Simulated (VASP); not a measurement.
# Lattice of TiB across functionals and dispersion corrections

Which functional gives the lattice of TiB as experiment finds it, and is a dearer one worth its cost? The levels: LDA, PBEsol, r2SCAN, r2SCAN + rVV10, optB86b-vdW and r2SCAN + D4. The start is a cell from a database of measured crystal structures.

Main program and level: VASP 6.6.1; LDA; plane waves and PAW (Ti_sv, B), in the first sound run; inputs show where later runs differ.

### Step 1. The starting structure

Before any relaxation, the start is as follows. It takes space group Pnma (No. 62, orthorhombic). The conventional cell has a = 6.120 Å, b = 3.060 Å, c = 4.560 Å, α = 90.00°, β = 90.00°, γ = 90.00°. Nearest to Ti lie 7 B at 2.34 to 2.54 Å. Nearest to B lie 2 B at 1.83 Å and 7 Ti at 2.34 to 2.54 Å. Farther neighbours are not listed.

Structure file:

```cif
data_structure
_symmetry_space_group_name_H-M 'P 1'
_symmetry_Int_Tables_number 1
_cell_length_a 6.1200
_cell_length_b 3.0600
_cell_length_c 4.5600
_cell_angle_alpha 90.000
_cell_angle_beta 90.000
_cell_angle_gamma 90.000
_cell_volume 85.40
loop_
_atom_site_label
_atom_site_type_symbol
_atom_site_fract_x
_atom_site_fract_y
_atom_site_fract_z
_atom_site_occupancy
Ti1 Ti 0.17700 0.25000 0.12300 1
Ti2 Ti 0.82300 0.75000 0.87700 1
Ti3 Ti 0.32300 0.75000 0.62300 1
Ti4 Ti 0.67700 0.25000 0.37700 1
B5 B 0.02900 0.25000 0.60300 1
B6 B 0.97100 0.75000 0.39700 1
B7 B 0.47100 0.75000 0.10300 1
B8 B 0.52900 0.25000 0.89700 1
```

### Step 2. Relaxation with LDA

The start need not lie at this functional's minimum. ISIF = 3 frees volume, shape and positions, and EDIFFG sets the threshold on forces and stress at which the search stops. LDA, the lowest rung, knows the local density alone.

INCAR reads:

```
SYSTEM = TiB
PREC = Accurate
ENCUT = 520
EDIFF = 1E-06
NELM = 100
ISMEAR = -1
SIGMA = 0.05
LREAL = .FALSE.
ALGO = Normal
GGA = CA
NBANDS = 38
LASPH = .TRUE.
LORBIT = 11
LWAVE = .FALSE.
LCHARG = .FALSE.
KPAR = 8
IBRION = 2
NSW = 60
ISIF = 3
EDIFFG = -0.01
```

POSCAR reads:

```
TiB
1.0
    6.1200000000      0.0000000000      0.0000000000
    0.0000000000      3.0600000000      0.0000000000
    0.0000000000      0.0000000000      4.5600000000
Ti B
4 4
Direct
    0.1770000000      0.2500000000      0.1230000000
    0.8230000000      0.7500000000      0.8770000000
    0.3230000000      0.7500000000      0.6230000000
    0.6770000000      0.2500000000      0.3770000000
    0.0290000000      0.2500000000      0.6030000000
    0.9710000000      0.7500000000      0.3970000000
    0.4710000000      0.7500000000      0.1030000000
    0.5290000000      0.2500000000      0.8970000000
```

KPOINTS reads:

```
Automatic mesh
0
Gamma
4 7 5
0 0 0
```

The projector-augmented-wave data sets are Ti_sv and B (PBE family, release 64).

Command:

```bash
$ mpirun -np 8 vasp_std
```

The program printed:

```text
[banner, memory and clock lines left out]
running    8 mpi-ranks, on    1 nodes
 distrk:  each k-point on    1 cores,    8 groups
 distr:  one band on    1 cores,    1 groups

 POSCAR found type information on POSCAR TiB
 POSCAR found :  2 types and       8 ions
|                                                                             |
|           W    W    AA    RRRRR   N    N  II  N    N   GGGG   !!!           |
|           W    W   A  A   R    R  NN   N  II  NN   N  G    G  !!!           |
|           W    W  A    A  R    R  N N  N  II  N N  N  G       !!!           |
|           W WW W  AAAAAA  RRRRR   N  N N  II  N  N N  G  GGG   !            |
|           WW  WW  A    A  R   R   N   NN  II  N   NN  G    G                |
|           W    W  A    A  R    R  N    N  II  N    N   GGGG   !!!           |
|                                                                             |
|     For optimal performance we recommend to set                             |
|       NCORE = 2 up to number-of-cores-per-socket                            |
|     NCORE specifies how many cores store one orbital (NPAR=cpu/NCORE).      |
|     This setting can greatly improve the performance of VASP for DFT.       |
|     The default, NCORE=1 might be grossly inefficient on modern             |
|     multi-core architectures or massively parallel machines. Do your        |
|     Unfortunately you need to use the default for GW and RPA                |
|     calculations (for HF NCORE is supported but not extensively tested      |
|     yet).                                                                   |
|                                                                             |

|                                                                             |
|               ----> ADVICE to this user running VASP <----                  |
|                                                                             |
|     You enforced a specific xc type in the INCAR file but a different       |
|     [... a line on the potential file left out ...]
|     I HOPE YOU KNOW WHAT YOU ARE DOING!                                     |
|                                                                             |

 LDA part: xc-table for (Slater(with rela. corr.)+CA(PZ))
 , standard interpolation
 POSCAR, INCAR and KPOINTS ok, starting setup
 FFT: planning ... GRIDC
 FFT: planning ... GRID_SOFT
 FFT: planning ... GRID
 WAVECAR not read
 entering main loop
       N       E                     dE             d eps       ncg     rms          rms(c)
DAV:   1     0.756577906350E+03    0.75658E+03   -0.29648E+04  2736   0.191E+03
DAV:   2     0.236816553253E+02   -0.73290E+03   -0.71533E+03  2742   0.576E+02
DAV:   3    -0.761128329507E+02   -0.99794E+02   -0.97466E+02  4134   0.183E+02
DAV:   4    -0.857780206083E+02   -0.96652E+01   -0.96226E+01  4130   0.530E+01
DAV:   5    -0.861928596493E+02   -0.41484E+00   -0.41461E+00  4168   0.104E+01    0.289E+01
DAV:   6    -0.703465828242E+02    0.15846E+02   -0.11178E+02  3668   0.662E+01    0.548E+00
DAV:   7    -0.706829469993E+02   -0.33636E+00   -0.93453E+00  3928   0.162E+01    0.496E+00
DAV:   8    -0.706896174964E+02   -0.66705E-02   -0.27427E-01  3720   0.311E+00    0.299E+00
DAV:   9    -0.707070032684E+02   -0.17386E-01   -0.12789E-01  3704   0.224E+00    0.561E-01
DAV:  10    -0.707071641895E+02   -0.16092E-03   -0.49220E-02  3858   0.147E+00    0.176E-01
DAV:  11    -0.707074800857E+02   -0.31590E-03   -0.31233E-03  3740   0.360E-01    0.565E-02
DAV:  12    -0.707074939297E+02   -0.13844E-04   -0.46497E-04  3884   0.110E-01    0.275E-02
DAV:  13    -0.707074827981E+02    0.11132E-04   -0.34804E-05  3724   0.346E-02    0.370E-03
DAV:  14    -0.707074832103E+02   -0.41224E-06   -0.31495E-06  2506   0.102E-02
   1 F= -.70707483E+02 E0= -.70691572E+02  d E =-.707075E+02
 curvature:   0.00 expect dE= 0.000E+00 dE for cont linesearch  0.000E+00
 trial: gam= 0.00000 g(F)=  0.237E-01 g(S)=  0.551E+00 ort = 0.000E+00 (trialstep = 0.100E+01)
 search vector abs. value=  0.575E+00
 bond charge predicted
       N       E                     dE             d eps       ncg     rms          rms(c)
DAV:   1    -0.766562331368E+02   -0.59488E+01   -0.16100E+02  3428   0.123E+02    0.220E+01
DAV:   2    -0.711066882597E+02    0.55495E+01   -0.35245E+01  3548   0.498E+01    0.680E+00
DAV:   3    -0.704926931670E+02    0.61400E+00   -0.35964E+00  3274   0.100E+01    0.240E+00
DAV:   4    -0.705511782172E+02   -0.58485E-01   -0.12536E+00  3960   0.423E+00    0.663E-01
DAV:   5    -0.706091946017E+02   -0.58016E-01   -0.16006E-01  3838   0.216E+00    0.965E-01
DAV:   6    -0.706289817727E+02   -0.19787E-01   -0.76616E-02  3598   0.168E+00    0.396E-01
DAV:   7    -0.706639927144E+02   -0.35011E-01   -0.80251E-02  3786   0.121E+00    0.874E-02
DAV:   8    -0.706643825294E+02   -0.38981E-03   -0.82850E-03  3782   0.487E-01    0.136E-01
DAV:   9    -0.706652501410E+02   -0.86761E-03   -0.13015E-03  3512   0.191E-01    0.320E-02
DAV:  10    -0.706653521349E+02   -0.10199E-03   -0.58664E-04  3934   0.968E-02    0.747E-03
DAV:  11    -0.706653542126E+02   -0.20777E-05   -0.21140E-05  3730   0.221E-02    0.370E-03
DAV:  12    -0.706653540914E+02    0.12120E-06   -0.46922E-06  2794   0.957E-03
   2 F= -.70665354E+02 E0= -.70650357E+02  d E =0.421291E-01
[... from here on, the cycles between the ionic steps are left out ...]
   3 F= -.70848378E+02 E0= -.70832969E+02  d E =-.140895E+00
   4 F= -.70848388E+02 E0= -.70832987E+02  d E =-.140904E+00
   5 F= -.70851444E+02 E0= -.70836090E+02  d E =-.305639E-02
   6 F= -.70852023E+02 E0= -.70836697E+02  d E =-.363566E-02
   7 F= -.70852343E+02 E0= -.70837052E+02  d E =-.320200E-03
   8 F= -.70852358E+02 E0= -.70837061E+02  d E =-.334396E-03
   9 F= -.70852356E+02 E0= -.70837057E+02  d E =-.332989E-03
  10 F= -.70852357E+02 E0= -.70837061E+02  d E =-.334144E-03
  11 F= -.70852378E+02 E0= -.70837119E+02  d E =-.210134E-04
 trial-energy change:   -0.000021  1 .order   -0.000028   -0.000143    0.000086
 step:   0.5623(harm=  0.6079)  dis= 0.00054  next Energy=   -70.852397 (dE=-0.399E-04)
 bond charge predicted
       N       E                     dE             d eps       ncg     rms          rms(c)
DAV:   1    -0.708524987134E+02   -0.12029E-03   -0.64569E-03  3744   0.111E+00    0.109E-01
DAV:   2    -0.708524056023E+02    0.93111E-04   -0.14905E-03  3120   0.315E-01    0.382E-02
DAV:   3    -0.708523906897E+02    0.14913E-04   -0.16496E-04  3878   0.773E-02    0.797E-03
DAV:   4    -0.708523933169E+02   -0.26272E-05   -0.24016E-05  3740   0.213E-02    0.367E-03
DAV:   5    -0.708523955871E+02   -0.22702E-05   -0.55256E-06  2828   0.104E-02    0.560E-03
DAV:   6    -0.708523968356E+02   -0.12486E-05   -0.21926E-06  1938   0.737E-03    0.238E-03
DAV:   7    -0.708523972058E+02   -0.37014E-06   -0.98633E-07  1448   0.560E-03
  12 F= -.70852397E+02 E0= -.70837122E+02  d E =-.397926E-04
 curvature:  -0.34 expect dE=-0.466E-05 dE for cont linesearch -0.292E-08
 trial: gam= 0.11271 g(F)=  0.380E-05 g(S)=  0.979E-05 ort = 0.120E-05 (trialstep = 0.892E+00)
 search vector abs. value=  0.160E-04
 reached required accuracy - stopping structural energy minimisation
```

The job ended after 81 s (8 MPI ranks of Intel Xeon 6975P-C (Granite Rapids), shared host; peak memory 2.1 GiB; 8.5 min of CPU time).

The logs omit lines about the potential files and the build; timing stands in the text.

From OUTCAR (step 2):

```text
ion  position               nearest neighbor table
   1  0.177  0.250  0.123-   6 2.34   6 2.34   7 2.36   7 2.36   5 2.37   8 2.39   5 2.54   2 2.88
                             2 2.88   3 2.89   3 2.89   3 2.89   3 2.89
   2  0.823  0.750  0.877-   5 2.34   5 2.34   8 2.36   8 2.36   6 2.37   7 2.39   6 2.54   1 2.88
                             1 2.88   4 2.89   4 2.89   4 2.89   4 2.89
   3  0.323  0.750  0.623-   8 2.34   8 2.34   5 2.36   5 2.36   7 2.37   6 2.39   7 2.54   4 2.88
                             4 2.88   1 2.89   1 2.89   1 2.89   1 2.89
   4  0.677  0.250  0.377-   7 2.34   7 2.34   6 2.36   6 2.36   8 2.37   5 2.39   8 2.54   3 2.88
                             3 2.88   2 2.89   2 2.89   2 2.89   2 2.89
   5  0.029  0.250  0.603-   6 1.83   6 1.83   2 2.34   2 2.34   3 2.36   3 2.36   1 2.37   4 2.39
                             1 2.54
   6  0.971  0.750  0.397-   5 1.83   5 1.83   1 2.34   1 2.34   4 2.36   4 2.36   2 2.37   3 2.39
                             2 2.54
   7  0.471  0.750  0.103-   8 1.83   8 1.83   4 2.34   4 2.34   1 2.36   1 2.36   3 2.37   2 2.39
                             3 2.54
   8  0.529  0.250  0.897-   7 1.83   7 1.83   3 2.34   3 2.34   2 2.36   2 2.36   4 2.37   1 2.39
                             4 2.54

  LATTYP: Found a simple orthorhombic cell.
 ALAT       =     3.0600000000
 B/A-ratio  =     1.4901960784
 C/A-ratio  =     2.0000000000

 Subroutine GETGRP returns: Found  8 space group operations
 (whereof  2 operations were pure point group operations)

The static configuration has the point symmetry S_2 .
 The point group associated with its full space group is D_2h.

 Found     36 irreducible k-points:

   k-points           NKPTS =     36   k-points in BZ     NKDIM =     36   number of bands    NBANDS=     38

   dimension x,y,z NGX =    48 NGY =   24 NGZ =   36
   dimension x,y,z NGXF=    96 NGYF=   48 NGZF=   72

   ENCUT  =  520.0 eV  38.22 Ry    6.18 a.u.  11.38  5.69  8.48*2*pi/ulx,y,z

   NELECT =      60.0000    total number of electrons

 k-points in reciprocal lattice and weights: Automatic mesh
   0.00000000  0.00000000  0.00000000       0.007
   0.25000000  0.00000000  0.00000000       0.014
   0.50000000  0.00000000  0.00000000       0.007
   0.00000000  0.14285714  0.00000000       0.014
   0.25000000  0.14285714  0.00000000       0.029
   0.50000000  0.14285714  0.00000000       0.014
   0.00000000  0.28571429  0.00000000       0.014
   0.25000000  0.28571429  0.00000000       0.029
   0.50000000  0.28571429  0.00000000       0.014
[...]
0.25000000  0.42857143  0.40000000       0.057
   0.50000000  0.42857143  0.40000000       0.029

 average (electrostatic) potential at core
       1 -70.5813       2 -70.5813       3 -70.5813       4 -70.5813       5 -22.2661
       6 -22.2661       7 -22.2661       8 -22.2661

 E-fermi :   8.8752

 k-point     1 :       0.0000    0.0000    0.0000
  band No.  band energies     occupation
    ...
     24       6.3323      2.00000
     25       6.9240      2.00000
     26       7.5510      2.00000
     27       7.8802      2.00000
     28       8.3268      1.99997
     29       9.5092      0.00001
     30       9.6759      0.00000
     31       9.8088      0.00000
     32      10.1099      0.00000
     33      10.3971      0.00000
    ...

 k-point     2 :       0.2500    0.0000    0.0000
  band No.  band energies     occupation
    ...
     24       6.8612      2.00000
     25       7.1622      2.00000
     26       7.5516      2.00000
     27       7.5582      2.00000
     28       8.1870      2.00000
     29       9.3998      0.00006
     30       9.5890      0.00000
     31       9.6703      0.00000
     32       9.8622      0.00000
     33      10.6396      0.00000
    ...

 k-point     3 :       0.5000    0.0000    0.0000
  band No.  band energies     occupation
    ...
     24       6.9704      2.00000
     25       7.3413      2.00000
     26       7.3413      2.00000
     27       7.8331      2.00000
     28       7.8331      2.00000
     29       9.3510      0.00015
     30       9.3510      0.00015
     31       9.6899      0.00000
     32       9.6899      0.00000
     33      10.6575      0.00000
    ...

  Total       -0.0123640      0.0372745      0.0090349      0.0000000      0.0000000      0.0000000
  in kB       -0.2433319      0.7335868      0.1778119      0.0000000      0.0000000      0.0000000
  external PRESSURE =       0.2226889 kB  Pullay stress =       0.0000000 kB

  energy-cutoff  :      520.00
  volume of cell :       81.41
      direct lattice vectors                 reciprocal lattice vectors
     6.017690325  0.000000000  0.000000000     0.166176713  0.000000000  0.000000000
     0.000000000  3.010736990 -0.000000000     0.000000000  0.332144589  0.000000000
     0.000000000 -0.000000000  4.493329672     0.000000000  0.000000000  0.222552110

 POSITION                                       TOTAL-FORCE (eV/Angst)
 -----------------------------------------------------------------------------------
      1.06548      0.75268      0.54581        -0.004051      0.000000     -0.000142
      4.95221      2.25805      3.94752         0.004051     -0.000000      0.000142
      1.94336      2.25805      2.79248         0.004051      0.000000     -0.000142
      4.07433      0.75268      1.70085        -0.004051     -0.000000      0.000142
      0.18153      0.75268      2.69397         0.001674     -0.000000      0.000677
      5.83616      2.25805      1.79936        -0.001674      0.000000     -0.000677
      2.82731      2.25805      0.44731        -0.001674     -0.000000      0.000677
      3.19038      0.75268      4.04602         0.001674      0.000000     -0.000677
 -----------------------------------------------------------------------------------
    total drift:                               -0.000000     -0.000000     -0.000000

  FREE ENERGIE OF THE ION-ELECTRON SYSTEM (eV)
  ---------------------------------------------------
  free  energy   TOTEN  =       -70.8523972058 eV

  energy  without entropy=      -70.8218467945  energy(sigma->0) =      -70.83712200

 reached required accuracy - stopping structural energy minimisation

 total charge
# of ion       s       p       d       tot
------------------------------------------
    1        2.216   6.237   1.993  10.447
    2        2.216   6.237   1.993  10.447
    3        2.216   6.237   1.993  10.447
    4        2.216   6.237   1.993  10.447
    5        0.687   1.254   0.000   1.941
    6        0.687   1.254   0.000   1.941
    7        0.687   1.254   0.000   1.941
    8        0.687   1.254   0.000   1.941
--------------------------------------------------
tot         11.612  29.966   7.973  49.551

[... 3 further parts left out ...]
```

The k-mesh is coarse for a metal. The PAW data sets were made with PBE, though LDA sets exist; this is a small mismatch. The run keeps the 8 symmetry operations of its start, so it cannot find a distortion of lower symmetry.

Relaxation path:

```
step  energy less that of the first step (eV)  largest force (eV/Å)  pressure (GPa)  volume (Å³)
   1                                   0.0000                0.3308          -10.35        85.40
   2                                   0.0421                0.2474           14.21        77.15
   3                                  -0.1409                0.1295            0.01        81.41
   4                                  -0.1409                0.1259            0.22        81.33
   5                                  -0.1440                0.0529            0.18        81.37
   6                                  -0.1445                0.0497            0.12        81.39
   7                                  -0.1449                0.0045           -0.17        81.49
   8                                  -0.1449                0.0115           -0.22        81.47
   9                                  -0.1449                0.0146           -0.15        81.46
  10                                  -0.1449                0.0132           -0.15        81.46
  11                                  -0.1449                0.0035            0.12        81.37
  12                                  -0.1449                0.0041            0.02        81.41
```

```csv
"conventional cell, symmetrised",before,after,change
a (Å),6.120,6.018,-1.7 %
b (Å),3.060,3.011,-1.6 %
c (Å),4.560,4.493,-1.5 %
volume (Å³/atom),10.67,10.18,-4.7 %
```

The atoms that moved most (Å, as changes of fractional coordinates times the final cell):

| atom | dx | dy | dz | length |
| --- | --- | --- | --- | --- |
| B5 | 0.007 | 0.000 | -0.016 | 0.017 |
| B7 | -0.007 | 0.000 | -0.016 | 0.017 |
| B6 | -0.007 | 0.000 | 0.016 | 0.017 |
| B8 | 0.007 | 0.000 | 0.016 | 0.017 |
| Ti2 | 0.000 | 0.000 | 0.007 | 0.007 |
| Ti3 | 0.000 | 0.000 | -0.007 | 0.007 |
| Ti1 | 0.000 | 0.000 | -0.007 | 0.007 |
| Ti4 | 0.000 | 0.000 | 0.007 | 0.007 |

The relaxed structure:

```
Ti B
1.0
     6.01769    0.00000    0.00000
     0.00000    3.01074    0.00000
     0.00000    0.00000    4.49333
Ti B
4 4
Direct
  0.17706 0.25000 0.12147
  0.82294 0.75000 0.87853
  0.32294 0.75000 0.62147
  0.67706 0.25000 0.37853
  0.03017 0.25000 0.59955
  0.96983 0.75000 0.40045
  0.46983 0.75000 0.09955
  0.53017 0.25000 0.90045
```

This step gave:

* electrons: 60
* bands: 38
* irreducible k-points: 36
* symmetry operations: 8
* free energy (TOTEN): -70.8524 eV
* energy at zero smearing: -70.8371 eV
* Fermi energy: 8.875 eV
* pressure: 0.02227 GPa
* metallic: yes
* SCF cycles over all ionic steps: 88

It ends with a largest force of 0.004 eV/Å and a pressure of 0.02 GPa. The volume lies -4.7 % from that of the database's start, which holds the thermal and zero-point expansion of its experiment. LDA is known to overbind. The conventional cell has a = 6.018, b = 3.011 and c = 4.493 Å.

[end of part 1 of 3]

[Lines on the potential files, build, host, timing and source positions are cut from VASP's logs without a mark.]

[Logs are printed without paths, hosts, clocks, repeated set-up lines and the standing remarks that a program may print on its own settings, such as how far it seeks lower states.]

[Hosts, paths, dates, database ids (printed as entryN), source tags and the programs' standing remarks are cut or masked in the printed files.]

[A measured line is paired with the nearest computed mode of its activity, which favours agreement.]

[In band tables of VASP the shares of atoms and orbitals are scaled to a sum of 1 inside the atoms' spheres.]
